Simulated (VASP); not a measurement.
Here is a VASP 6.6.1 calculation.

Contents of INCAR:

```
  PREC = Accurate
  ENCUT = 520
  EDIFF = 1E-7
  ISMEAR = 1
  SIGMA = 0.15
  LREAL = False
  LASPH = True
  NELM = 60
  ALGO = Normal
  ISIF = 2
  LWAVE = False
  LCHARG = False
  GGA = PE
  NBANDS = 46
```

File KPOINTS:

```
regular mesh
0
Gamma
  3 3 3
```

The input POSCAR:

```
K2NaScF5
1.0
    0.0000000000      4.2513800000      4.2513800000
    4.2513800000      0.0000000000      4.2513800000
    4.2513800000      4.2513800000      0.0000000000
K Sc F Na
2 1 5 1
Direct
    0.2567476913      0.2429387634      0.2481344881
    0.7573372646      0.7465021946      0.7415148728
    0.0079997554     -0.0113513730     -0.0045738090
    0.7172523980      0.2977333242      0.1291085483
    0.2478545790      0.8115136732      0.2230426356
    0.2243838471      0.7115567181      0.8038439283
    0.2431896231      0.2234967234      0.7159109513
    0.7725026932      0.7543130701      0.2805607826
    0.5051406837      0.4936328910      0.4919078041
```

Potentials or basis: VASP PAW PBE potentials, release 64 (K_sv, Sc_sv, F, Na_pv).

Command:

```sh
$ cat potpaw_PBE.64/K_sv/POTCAR potpaw_PBE.64/Sc_sv/POTCAR potpaw_PBE.64/F/POTCAR potpaw_PBE.64/Na_pv/POTCAR > POTCAR
$ mpirun -np 1 vasp_std > vasp.out
```

**Question.** What does it give for the largest force?

**Answer.** 0.433 eV/Å.

**Question.** What does it give for the pressure?

**Answer.** 2.7 GPa.

**Question.** What does it give for the band gap on the k mesh?

**Answer.** None (metal or under the smearing width).

Stress tensor (GPa, compression positive):
```
 2.50  0.18  0.16
 0.18  2.49 -0.24
 0.16 -0.24  3.22
```

Caveat: the k mesh is coarse (spacing up to 0.43 Å⁻¹), so the values aren't converged; an odd number of electrons without spin polarisation forces a metal; a magnetic or distorted state may lie lower.

The PBE single point behind this (9 atoms in its input) took 5.6 min of wall time on one MPI rank of Intel Xeon Platinum 8259CL (Skylake/Cascade Lake). The host was shared, so the time is rough.
